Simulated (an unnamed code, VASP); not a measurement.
**CoO: VASP beside the unnamed code**

Wanted: the spread between two codes on one cell, functional and k mesh. The cell is taken from a series of runs on this material, whose earlier steps may have relaxed, scaled, displaced or heated it; both programs get it as it stands.

Calculated with the unnamed code; plane waves, with VASP 6.6.1 beside it; LDA, DFT+U.

### 1. Set-up

Symmetry: Fm-3m, No. 225, cubic system. The conventional cell has a = 3.957 Å, b = 3.957 Å, c = 3.957 Å, α = 90.00°, β = 90.00°, γ = 90.00°. Nearest to Co lie 6 O at 1.98 Å. Nearest to O lie 6 Co at 1.98 Å. Farther neighbours and most contacts between anions are not listed.

### 2. The unnamed code: single point, LDA, DFT+U, pair 1

The unnamed code runs on its default PAW (the set named soft_2) files.

A single point takes one fixed geometry, so differences don't come from the geometry; what else differs is listed under the comparison.

Input file input.yaml:

```yaml
crystal:
  lattice:
    - [0.0, 1.97870932, 1.97870932]
    - [1.97870932, 0.0, 1.97870932]
    - [1.97870932, 1.97870932, 0.0]
  atoms:
    - { symbol: Co, position: [0.0, 0.0, 0.0], spin: 0.9 }
    - { symbol: O, position: [0.5, 0.5, 0.5] }
magnetization:
  spin_polarized: true
kpoints:
  mp_grid: { grid: [13, 13, 13] }
hamiltonian:
  xc: lda
  hubbard: { sites: [{ species: Co, l: d, u_eff: 1.75 }] }
scf:
  occupations: { method: fermi_dirac, width: 0.05 }
  max_iter: 120
  convergence: { dr2_threshold: 1.0e-08 }
basis:
  ecutwfc: 420.0
output:
  stress: true
```

Started as:

```sh
dft run input.yaml --threads 1 --pin off --max-ram 2560MiB --backend cpu --events-out ev --progress --plain --runs-dir out
```

Numbers of over 12 decimals in the logs are rounded to 6 here.

What it wrote:

```text
Warning: output.stress: scf.convergence.dr2_threshold = 1e-8 eV is looser than the 2e-10 eV advised for a printed stress (1e-10 eV for each atom of the cell: 2). What an SCF threshold leaves in a stress goes as its square root, and in the free energy as the threshold itself, and one threshold admits the most on a small cell: [figures from the program's tests cut] Set scf.convergence.dr2_threshold to 2e-10 eV or tighter. The threshold is an SCF's pass mark: one that does not reach it within its budget of iterations ends unconverged, or closes short of it on a stop that the run arms, and scf.convergence.dr2_threshold's page says what that costs each kind of run
Co: projections on atomic orbitals take those of the free atom [Ne] 3s2 3p6 3d7 4s2, of charge +0.00 (hamiltonian.pseudopotentials.projection_atoms); the dataset's partial waves leave at most 1.4e-6 of an orbital's norm unspanned inside its sphere
O: projections on atomic orbitals take those of the free atom [He] 2s2 2p4, of charge +0.00 (hamiltonian.pseudopotentials.projection_atoms); the dataset's partial waves leave at most 1.9e-8 of an orbital's norm unspanned inside its sphere
Engine: dft, aarch64-unknown-linux-gnu
Pseudopotentials: kind: paw
Pseudopotential: Co, paw, valence charge 17, recommended cutoff 420 eV (normal), Co.paw
Pseudopotential: O, paw, valence charge 6, recommended cutoff 420 eV (normal), O.paw
Functional definition: SPW92
  exchange = slater_x
  correlation = pw_c
Crystal: 2 atoms, lattice volume = 15.494 Å³
Basis set: ecut = 420 eV, 307 PW (Γ)
Bands: 16, of which v1, the nominal top of the filled ones, is band 12 counted from 1 (11 counted from 0)
Symmetry: 48 space group operations
Space group: Fm-3m (ITA 225), of the structure as read, at distance tolerance 2.5e-5 Å
Magnetic group: BNS 225.116 (UNI 1618), of the structure as read, at distance tolerance 2.5e-5 Å
k-points: 84 of 2197
Non-local potential: Co, projectors of the file, l = 0: 3, l = 1: 2, l = 2: 3, l = 3: 1
Non-local potential: O, projectors of the file, l = 0: 2, l = 1: 2, l = 2: 1
PAW form: soft (Blöchl's): semilocal exchange-correlation on the pseudo side does not see the compensation charge
PAW frozen core: Co, regenerated for the run's functional, and the local potential with it (the file was generated under x = pbe(κ = 0.804, μ = 0.219515), c = pbe(β = 0.066725))
PAW frozen core: O, regenerated for the run's functional, and the local potential with it (the file was generated under x = pbe(κ = 0.804, μ = 0.219515), c = pbe(β = 0.066725))
PAW one-centre angular grid: Co, 590 points (default); XC on 64 Gauss nodes
PAW one-centre angular grid: O, 110 points (default); XC on 64 Gauss nodes
Initial density: superposition of atomic densities (chi_scale 0.1, normalization cell, long waves kept (reshape's long-wave potential 0.00 eV rms))
Starting moments: Σ|m| = 0.9 μB on 1 of 2 sites
Initial wavefunctions: pseudopotential atomic-orbital guess
Functional: x = slater, c = lda
SCF iter   1: F=—  HF=-5618.065829 eV  |F-HF|=—  |Δ(HF+E_count)|=         —  Δρ=2.64e-1 (↑1.84e-1 ↓2.64e-1)  dr2=2.38e1  dr2_m=2.96e-1  M=0.468 μB ∫|m|=0.468 μB  β_m=0.30  ethr=3.10e-3  ⟨swp⟩=4.8  Hψ=11596  notcnv=0
preconditioner: auto → none  [metal: Δε(μ)=0.019 eV  Ē_g=14.470 eV  σ=0.050 eV  W_gap=0.09  n_scr=8 (ndim 8)  ℏωp=36.5 eV  f_vac=0.000  D(μ)=1.57/eV (n_scr^D=14)  sad-step TF]
SCF iter   2: F=—  HF=-5615.221883 eV  |F-HF|=—  |Δ(HF+E_count)|=    2.84e0  Δρ=6.62e-2 (↑5.33e-2 ↓6.62e-2)  dr2=3.98e-1  dr2_m=2.46e-2  M=0.668 μB ∫|m|=0.672 μB  β_m=0.30  ethr=3.10e-3  ⟨swp⟩=3.0  Hψ=7337  notcnv=0  defer=28
SCF iter   3: F=—  HF=-5615.243220 eV  |F-HF|=—  |Δ(HF+E_count)|=   2.13e-2  Δρ=4.69e-2 (↑3.32e-2 ↓4.69e-2)  dr2=1.80e-1  dr2_m=1.70e-2  M=0.657 μB ∫|m|=0.661 μB  β_m=0.30  ethr=1.73e-3  ⟨swp⟩=2.1  Hψ=5344  notcnv=0  defer=15
SCF iter   4: F=—  HF=-5615.294063 eV  |F-HF|=—  |Δ(HF+E_count)|=   5.08e-2  Δρ=1.15e-2 (↑7.14e-3 ↓1.15e-2)  dr2=4.57e-3  dr2_m=1.12e-2  M=0.700 μB ∫|m|=0.704 μB  β_m=1.00  ethr=7.83e-4  ⟨swp⟩=2.7  Hψ=5927  notcnv=0  defer=15
SCF iter   5: F=—  HF=-5615.361846 eV  |F-HF|=—  |Δ(HF+E_count)|=   6.78e-2  Δρ=1.37e-2 (↑3.30e-3 ↓1.37e-2)  dr2=2.22e-2  dr2_m=5.14e-3  M=0.744 μB ∫|m|=0.751 μB  β_m=1.00  ethr=1.99e-5  ⟨swp⟩=2.0  Hψ=5892  notcnv=0  defer=15
SCF iter   6: F=—  HF=-5615.398311 eV  |F-HF|=—  |Δ(HF+E_count)|=   3.65e-2  Δρ=6.24e-3 (↑6.24e-3 ↓4.66e-3)  dr2=7.15e-4  dr2_m=3.95e-3  M=0.783 μB ∫|m|=0.789 μB  β_m=1.00  ethr=1.99e-5  ⟨swp⟩=2.0  Hψ=5458  notcnv=0  defer=15
[...]
SCF iter   9: F=—  HF=-5615.450109 eV  |F-HF|=—  |Δ(HF+E_count)|=   1.05e-2  Δρ=4.36e-3 (↑4.36e-3 ↓3.88e-3)  dr2=4.12e-4  dr2_m=2.19e-3  M=0.883 μB ∫|m|=0.891 μB  β_m=1.00  ethr=1.45e-6  ⟨swp⟩=1.5  Hψ=3096  notcnv=0  defer=15
SCF iter  10: F=—  HF=-5615.460197 eV  |F-HF|=—  |Δ(HF+E_count)|=   1.01e-2  Δρ=6.81e-3 (↑3.44e-3 ↓6.81e-3)  dr2=7.55e-3  dr2_m=1.89e-3  M=0.909 μB ∫|m|=0.917 μB  β_m=1.00  ethr=1.45e-6  ⟨swp⟩=2.0  Hψ=4832  notcnv=0  defer=15
SCF iter  11: F=—  HF=-5615.463978 eV  |F-HF|=—  |Δ(HF+E_count)|=   3.78e-3  Δρ=3.35e-3 (↑3.10e-3 ↓3.35e-3)  dr2=1.06e-3  dr2_m=1.08e-3  M=0.927 μB ∫|m|=0.936 μB  β_m=1.00  ethr=1.45e-6  ⟨swp⟩=2.0  Hψ=4713  notcnv=0  defer=15
SCF iter  12: F=—  HF=-5615.471131 eV  |F-HF|=—  |Δ(HF+E_count)|=   7.15e-3  Δρ=6.58e-3 (↑3.28e-3 ↓6.58e-3)  dr2=9.78e-3  dr2_m=9.42e-4  M=0.945 μB ∫|m|=0.955 μB  β_m=0.30  ethr=1.45e-6  ⟨swp⟩=2.0  Hψ=5185  notcnv=0  defer=14
[...]
spin-set hold released at iteration 12 (site moments contracting): the magnetisation degrees of freedom join the quasi-Newton model from the next iteration; the mixer history was flushed
[...]
SCF 1 converged in 21 iterations: F = -5615.480628 eV  dr2 = 1.23e-10
  greatest PAW one-centre occupation: 1.004 electrons in one spin orbital (limit 2), on the Co atom at site 0 (counted from 0), in its partial waves of l = 1
Symmetry: 16 space group operations
k-points: 196 of 2197
Initial density: read from a saved state, or passed on in memory by an earlier SCF of this step, an earlier step, the calling program or the single point that the run made first
Starting moments: Σ|m| = 0.9 μB on 1 of 2 sites; this step starts from the density that it was given
[...]
preconditioner: auto → none  [metal: Δε(μ)=0.017 eV  Ē_g=14.282 eV  σ=0.050 eV  W_gap=0.08  n_scr=8 (ndim 8)  ℏωp=36.5 eV  f_vac=0.000  D(μ)=0.69/eV (n_scr^D=8)]
[...]
SCF 2 converged in 5 iterations: F = -5615.480628 eV  dr2 = 1.09e-9
SCF iter   1: F=—  HF=-5615.189586 eV  |F-HF|=—  |Δ(HF+E_count)|=         —  Δρ=5.43e-2 (↑5.43e-2 ↓8.95e-3)  dr2=9.97e-2  dr2_m=1.20e-1  M=0.912 μB ∫|m|=0.919 μB  ethr=4.35e-6  ⟨swp⟩=1.0  Hψ=44039  notcnv=0
preconditioner: auto → none  [metal: Δε(μ)=0.007 eV  Ē_g=14.278 eV  σ=0.050 eV  W_gap=0.03  n_scr=8 (ndim 8)  ℏωp=36.5 eV  f_vac=0.000  D(μ)=0.85/eV (n_scr^D=8)]
SCF iter   2: F=—  HF=-5615.481365 eV  |F-HF|=—  |Δ(HF+E_count)|=         —  Δρ=5.75e-3 (↑5.05e-3 ↓5.75e-3)  dr2=5.52e-3  dr2_m=1.69e-3  M=0.993 μB ∫|m|=1.026 μB  ethr=4.35e-6  ⟨swp⟩=1.0  Hψ=31963  notcnv=0
SCF iter   3: F=—  HF=-5615.480646 eV  |F-HF|=—  |Δ(HF+E_count)|=   7.19e-4  Δρ=6.41e-4 (↑6.41e-4 ↓6.03e-4)  dr2=8.51e-5  dr2_m=7.84e-6  M=0.992 μB ∫|m|=1.024 μB  ethr=4.35e-6  ⟨swp⟩=1.0  Hψ=16357  notcnv=0
SCF iter   4: F=-5615.480628 eV  HF=-5615.480628 eV  |F-HF|=1.65e-9  |Δ(HF+E_count)|=   1.78e-5  Δρ=5.93e-6 (↑5.93e-6 ↓4.35e-6)  dr2=2.25e-9  dr2_m=2.19e-9  M=0.991 μB ∫|m|=1.023 μB  ethr=4.35e-11  ⟨swp⟩=2.5  Hψ=19256  notcnv=0
SCF iter   5: F=-5615.480628 eV  HF=-5615.480628 eV  |F-HF|=1.65e-9  |Δ(HF+E_count)|=  1.36e-11  Δρ=5.94e-6 (↑5.94e-6 ↓4.35e-6)  dr2=2.25e-9  dr2_m=2.19e-9  M=0.991 μB ∫|m|=1.023 μB  ethr=9.78e-12  ⟨swp⟩=1.0  Hψ=23251  notcnv=0
SCF 3 converged in 5 iterations: F = -5615.480628 eV  dr2 = 2.25e-9
an SCF from another whole filling of 1 corrected shell (1 electron), with 32 of the crystal's symmetry operations given up (196 k-points in place of 84), reached no lower state that the run goes on to. This is no proof of a minimum. Whole fillings of corrected shells: 2 of 2 tried, 0 with no close
Symmetry: 12 space group operations
k-points: 231 of 2197
Initial wavefunctions: those read from a saved state, or passed on in memory by an earlier step or the calling program
iter 1 solved again at ethr=1.00e-12 eV; its pass at ethr=4.35e-6 eV (dr2=1.24e-10 eV) is discarded
SCF iter   1: F=—  HF=-5615.480628 eV  |F-HF|=—  |Δ(HF+E_count)|=         —  Δρ=4.47e-6 (↑4.34e-6 ↓4.47e-6)  dr2=1.24e-10  dr2_m=2.72e-9  M=0.991 μB ∫|m|=1.023 μB  ethr=1.00e-12  ⟨swp⟩=1.0  Hψ=43942  notcnv=0
preconditioner: auto → none  [metal: Δε(μ)=0.005 eV  Ē_g=14.262 eV  σ=0.050 eV  W_gap=0.02  n_scr=8 (ndim 8)  ℏωp=36.5 eV  f_vac=0.000  D(μ)=0.91/eV (n_scr^D=14)]
SCF iter   2: F=—  HF=-5615.834448 eV  |F-HF|=—  |Δ(HF+E_count)|=   3.54e-1  Δρ=1.40e-1 (↑6.80e-2 ↓1.40e-1)  dr2=3.33e0  dr2_m=7.02e-1  M=1.958 μB ∫|m|=1.965 μB  ethr=4.35e-6  ⟨swp⟩=1.0  Hψ=47177  notcnv=0
SCF iter   3: F=—  HF=-5615.368415 eV  |F-HF|=—  |Δ(HF+E_count)|=   4.66e-1  Δρ=1.11e-2 (↑1.11e-2 ↓7.46e-3)  dr2=1.29e-2  dr2_m=7.35e-3  M=2.281 μB ∫|m|=2.287 μB  ethr=6.61e-6  ⟨swp⟩=1.0  Hψ=28903  notcnv=0
SCF iter   4: F=—  HF=-5615.480659 eV  |F-HF|=—  |Δ(HF+E_count)|=   1.12e-1  Δρ=7.38e-4 (↑7.38e-4 ↓5.58e-4)  dr2=1.32e-4  dr2_m=3.78e-6  M=0.991 μB ∫|m|=1.022 μB  ethr=6.09e-6  ⟨swp⟩=1.0  Hψ=22404  notcnv=0
an SCF towards Hund's moment on open shells that bore less, with 36 of the crystal's symmetry operations given up (231 k-points in place of 84), reached no lower state that the run goes on to. This is no proof of a minimum
SCF converged after 21 iterations
Magnetization: 0.9913 μB (11.9957 up, 11.0043 down)
Absolute magnetization: 1.0229 μB (∫|ρ↑−ρ↓|, with the PAW one-centre terms)
Spin contamination: 0.0239 ħ² per cell (⟨S²⟩ above its minimum at these occupations)
Per-site moments (μB) at R_I (Å): [(0.929632, 0.816218), (-0.00789425, 0.816218)]
Free energy (F): -5615.480628 eV
Harris-Foulkes:  -5615.480628 eV  (|F-HF|=6.32e-10)
Internal energy: -5615.473186 eV  (E = F + TS)
E sigma→0 (E₀):  -5615.476907 eV
Entropy (-TS):   -0.007442 eV (-3.721 meV/atom)
Fermi energy:    17.812660 eV
--- Per-component energies (eV) ---
  E_band       = -214.400826
  E_kinetic    = 627.818835
  E_local      = -3106.933290  (includes V_loc(G=0)·N_el)
  E_nonlocal   = 523.081407
  E_hartree    = 1288.754366
  E_xc         = -228.880688
  E_vxc        = -296.250666  (∫ρ·V_xc dr)
  E_hubbard    = 0.723333  (on-site DFT+U / exact-exchange correction)
  E_vhub       = -5.251529  (the Hubbard potential's part of the band-sum identity)
  E_paw        = -1605.172250  (= ΣΔE_a)
  E_vpaw       = -534.376999  (= ΣTr[D̂ρ^β])
  E_aug_tail   = 0.002579  (compensation charges beyond the density's cutoff)
  E_ewald      = -3115.382652
  E_core_change = 0.515172  (= ΣΔE_core)
  E_smearing   = -0.007442  (= −TS)
  E_closure    = -0.000000  (closes the sum)
  Σ components = -5615.480628   (vs F -5615.480628, Δ=0.00e0)
--- Stress (GPa, compression-positive) ---
       16.977853       0.000000      -0.000000
        0.000000      16.977853      -0.000000
       -0.000000       0.000000      16.977853
  P = ⅓ Tr σ = 16.9779 GPa (169.779 kbar)
Occupation matrices written to <dir>
```

Elapsed: 71 s, on 1 thread of Arm Neoverse V1, shared host; peak memory 0.63 GiB.

In the SCF lines HF is the Harris–Foulkes energy and dr2 the Hartree energy of the density residual, in eV; the loop may stop once dr2 is under the threshold and the program's other checks hold. Hψ counts applications of the Hamiltonian.

The run ends at a pressure of 16.98 GPa.

(Part 1 of 2 ends here.)

[Lines on the potential files, build, host, timing and source positions are cut from VASP's logs without a mark.]

[Logs are printed without paths, hosts, clocks, repeated set-up lines and the standing remarks that a program may print on its own settings, such as how far it seeks lower states.]

[Hosts, paths, dates, database ids (printed as entryN), source tags and the programs' standing remarks are cut or masked in the printed files.]

[VASP runs that did not converge can be left out without a line of their own.]
